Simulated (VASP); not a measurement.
**A slab model of the (1 1 1) face of HgF2**

How does the (1 1 1) face of HgF2 behave as a surface? The start is a cell from a database of measured crystal structures.

Main program and level: VASP 6.6.1; PBEsol; plane waves and PAW (Hg, F), in the first sound run; inputs show where later runs differ.

The database entry behind the starting cell differs from later determinations by our own check (an entry of 1933 in kX units), so it need not match the best structure at ambient conditions.

## 1. Set-up

It takes space group Fm-3m (No. 225, cubic). Conventional cell: a = 5.540 Å, b = 5.540 Å, c = 5.540 Å, α = 90.00°, β = 90.00°, γ = 90.00°. Nearest to Hg lie 8 F at 2.40 Å. F has 4 Hg at 2.40 Å nearest. Farther neighbours and most contacts between anions are not listed.

Coordinates:

```cif
data_structure
_symmetry_space_group_name_H-M 'P 1'
_symmetry_Int_Tables_number 1
_cell_length_a 3.9174
_cell_length_b 3.9174
_cell_length_c 3.9174
_cell_angle_alpha 60.000
_cell_angle_beta 60.000
_cell_angle_gamma 60.000
_cell_volume 42.51
loop_
_atom_site_label
_atom_site_type_symbol
_atom_site_fract_x
_atom_site_fract_y
_atom_site_fract_z
_atom_site_occupancy
Hg1 Hg 0.00000 0.00000 0.00000 1
F2 F 0.75000 0.75000 0.75000 1
F3 F 0.25000 0.25000 0.25000 1
```

## 2. The bulk reference

The surface energy counts from the bulk crystal, run with the slab's cutoff and functional on a dense mesh.

The input, INCAR:

```
SYSTEM = HgF2
PREC = Normal
ENCUT = 400
EDIFF = 1E-05
NELM = 120
ISMEAR = 0
SIGMA = 0.05
LREAL = .FALSE.
ALGO = Fast
GGA = PS
NBANDS = 19
LORBIT = 11
LWAVE = .FALSE.
LCHARG = .FALSE.
KPAR = 2
```

The input, POSCAR:

```
HgF2
1.0
    0.0000000000      2.7700000000      2.7700000000
    2.7700000000      0.0000000000      2.7700000000
    2.7700000000      2.7700000000      0.0000000000
Hg F
1 2
Direct
    0.0000000000      0.0000000000      0.0000000000
    0.7500000000      0.7500000000      0.7500000000
    0.2500000000      0.2500000000      0.2500000000
```

The input, KPOINTS:

```
Automatic mesh
0
Gamma
10 10 10
0 0 0
```

The projector-augmented-wave data sets are Hg and F (PBE family, release 64).

On the command line:

```sh
mpirun -np 2 vasp_std
```

What it wrote:

```text
[banner, memory and clock lines left out]
running    2 mpi-ranks, on    1 nodes
 distrk:  each k-point on    1 cores,    2 groups
 distr:  one band on    1 cores,    1 groups

 POSCAR found type information on POSCAR HgF
 POSCAR found :  2 types and       3 ions
|                                                                             |
|               ----> ADVICE to this user running VASP <----                  |
|                                                                             |
|     You enforced a specific xc type in the INCAR file but a different       |
|     [... a line on the potential file left out ...]
|     I HOPE YOU KNOW WHAT YOU ARE DOING!                                     |
|                                                                             |

 LDA part: xc-table for (Slater+PW92), standard interpolation
 POSCAR, INCAR and KPOINTS ok, starting setup
 FFT: planning ... GRIDC
 FFT: planning ... GRID_SOFT
 FFT: planning ... GRID
 WAVECAR not read
 entering main loop
       N       E                     dE             d eps       ncg     rms          rms(c)
DAV:   1     0.168362113340E+03    0.16836E+03   -0.13203E+04  1864   0.110E+03
DAV:   2    -0.312860957505E+01   -0.17149E+03   -0.16580E+03  1933   0.311E+02
DAV:   3    -0.100725470973E+02   -0.69439E+01   -0.69209E+01  1971   0.680E+01
DAV:   4    -0.101008299659E+02   -0.28283E-01   -0.28281E-01  1930   0.455E+00
DAV:   5    -0.101009219319E+02   -0.91966E-04   -0.91966E-04  2001   0.235E-01    0.103E+01
RMM:   6    -0.877508576899E+01    0.13258E+01   -0.32883E+00  1808   0.122E+01    0.966E+00
RMM:   7    -0.871991564629E+01    0.55170E-01   -0.12230E-01  1914   0.305E+00    0.464E+00
RMM:   8    -0.869036924961E+01    0.29546E-01   -0.55886E-02  1843   0.235E+00    0.107E+00
RMM:   9    -0.868879459558E+01    0.15747E-02   -0.38793E-03  1930   0.646E-01    0.119E-01
RMM:  10    -0.868902215352E+01   -0.22756E-03   -0.18379E-03  1959   0.319E-01    0.853E-02
RMM:  11    -0.868893415846E+01    0.87995E-04   -0.18713E-04  1872   0.103E-01    0.222E-02
RMM:  12    -0.868894132023E+01   -0.71618E-05   -0.32231E-05  1598   0.501E-02
   1 F= -.86889413E+01 E0= -.86889413E+01  d E =-.509943E-11
```

It took 3.6 s on 2 MPI ranks of AMD EPYC 9R45, shared host; peak memory 0.22 GiB; 6 s of CPU time.

The logs omit lines about the potential files and the build; timing stands in the text.

From OUTCAR (step 2):

```text
ion  position               nearest neighbor table
   1  0.000  0.000  0.000-   2 2.40   3 2.40   2 2.40   2 2.40   2 2.40   3 2.40   3 2.40   3 2.40

  LATTYP: Found a face centered cubic cell.
 ALAT       =     5.5400000000

 Subroutine GETGRP returns: Found 48 space group operations
 (whereof 48 operations were pure point group operations)

The static configuration has the point symmetry O_h .

 Found     47 irreducible k-points:

   k-points           NKPTS =     47   k-points in BZ     NKDIM =     47   number of bands    NBANDS=     19

   dimension x,y,z NGX =    20 NGY =   20 NGZ =   20
   dimension x,y,z NGXF=    40 NGYF=   40 NGZF=   40

   ENCUT  =  400.0 eV  29.40 Ry    5.42 a.u.   6.39  6.39  6.39*2*pi/ulx,y,z

   NELECT =      26.0000    total number of electrons

 k-points in reciprocal lattice and weights: Automatic mesh
   0.00000000  0.00000000  0.00000000       0.001
   0.10000000  0.00000000  0.00000000       0.008
   0.20000000  0.00000000  0.00000000       0.008
   0.30000000  0.00000000  0.00000000       0.008
   0.40000000  0.00000000  0.00000000       0.008
   0.50000000  0.00000000  0.00000000       0.004
   0.10000000  0.10000000  0.00000000       0.006
   0.20000000  0.10000000  0.00000000       0.024
   0.30000000  0.10000000  0.00000000       0.024
[...]
-0.30000000  0.40000000  0.20000000       0.024
  -0.30000000  0.50000000  0.20000000       0.012

 average (electrostatic) potential at core
       1 -40.7233       2 -78.1723       3 -78.1723

 E-fermi :  -0.8755

 k-point     1 :       0.0000    0.0000    0.0000
  band No.  band energies     occupation
    ...
      9      -2.6053      2.00000
     10      -2.6053      2.00000
     11      -1.0798      2.00000
     12      -1.0793      2.00000
     13      -1.0793      2.00000
     14      -0.3133      0.00000
     15      10.5903      0.00000
     16      10.5903      0.00000
     17      10.5903      0.00000
     18      14.2700      0.00000
    ...

 k-point     2 :       0.1000    0.0000    0.0000
  band No.  band energies     occupation
    ...
      9      -2.6199      2.00000
     10      -2.6193      2.00000
     11      -1.2310      2.00000
     12      -1.1151      2.00000
     13      -1.1146      2.00000
     14       0.1703      0.00000
     15       9.9310      0.00000
     16      10.7254      0.00000
     17      10.7254      0.00000
     18      15.1660      0.00000
    ...

 k-point     3 :       0.2000    0.0000    0.0000
  band No.  band energies     occupation
    ...
      9      -2.7057      2.00000
     10      -2.7051      2.00000
     11      -1.6734      2.00000
     12      -1.1764      2.00000
     13      -1.1760      2.00000
     14       1.1646      0.00000
     15       8.8563      0.00000
     16      11.0906      0.00000
     17      11.0907      0.00000
     18      16.5591      0.00000
    ...

  Total       -2.1789359     -2.1789359     -2.1789359     -0.0000000     -0.0000000      0.0000000
  in kB      -82.1269582    -82.1269582    -82.1269582     -0.0000000     -0.0000000      0.0000000
  external PRESSURE =     -82.1269582 kB  Pullay stress =       0.0000000 kB

  energy-cutoff  :      400.00
  volume of cell :       42.51
      direct lattice vectors                 reciprocal lattice vectors
     0.000000000  2.770000000  2.770000000    -0.180505415  0.180505415  0.180505415
     2.770000000  0.000000000  2.770000000     0.180505415 -0.180505415  0.180505415
     2.770000000  2.770000000  0.000000000     0.180505415  0.180505415 -0.180505415

 POSITION                                       TOTAL-FORCE (eV/Angst)
 -----------------------------------------------------------------------------------
      0.00000      0.00000      0.00000         0.000000      0.000000      0.000000
      4.15500      4.15500      4.15500         0.000000     -0.000000     -0.000000
      1.38500      1.38500      1.38500        -0.000000      0.000000      0.000000
 -----------------------------------------------------------------------------------
    total drift:                                0.000000     -0.000000      0.000000

  FREE ENERGIE OF THE ION-ELECTRON SYSTEM (eV)
  ---------------------------------------------------
  free  energy   TOTEN  =        -8.6889413202 eV

  energy  without entropy=       -8.6889413202  energy(sigma->0) =       -8.68894132

 total charge
# of ion       s       p       d       tot
------------------------------------------
    1        0.378   0.227   9.577  10.182
    2        1.778   4.296   0.000   6.074
    3        1.778   4.296   0.000   6.074
--------------------------------------------------
tot          3.934   8.819   9.577  22.330

[... 3 further parts left out ...]
```

The gap is read on the k-mesh alone, so it is an upper bound where the band edges lie off the mesh. The PAW data sets were made with PBE, which is usual practice but a small mismatch for other functionals.

Numbers from this step:

```
electronic cycles                               : 12
electrons                                       : 26
free energy (TOTEN)                             : -8.689 eV
Fermi energy                                    : -0.8755 eV
labelled metallic, from the levels on this mesh : no
gap on the k-mesh                               : 0.7660 eV
least direct gap on the k-mesh                  : 0.7660 eV
```

Energy at zero smearing: -8.68894 eV.

(Continued in part 2 of 4.)

[Lines on the potential files, build, host, timing and source positions are cut from VASP's logs without a mark.]

[Logs are printed without paths, hosts, clocks, repeated set-up lines and the standing remarks that a program may print on its own settings, such as how far it seeks lower states.]

[Hosts, paths, dates, database ids (printed as entryN), source tags and the programs' standing remarks are cut or masked in the printed files.]

[In band tables of VASP the shares of atoms and orbitals are scaled to a sum of 1 inside the atoms' spheres.]

[Runs that stopped without an error message from VASP are left out.]
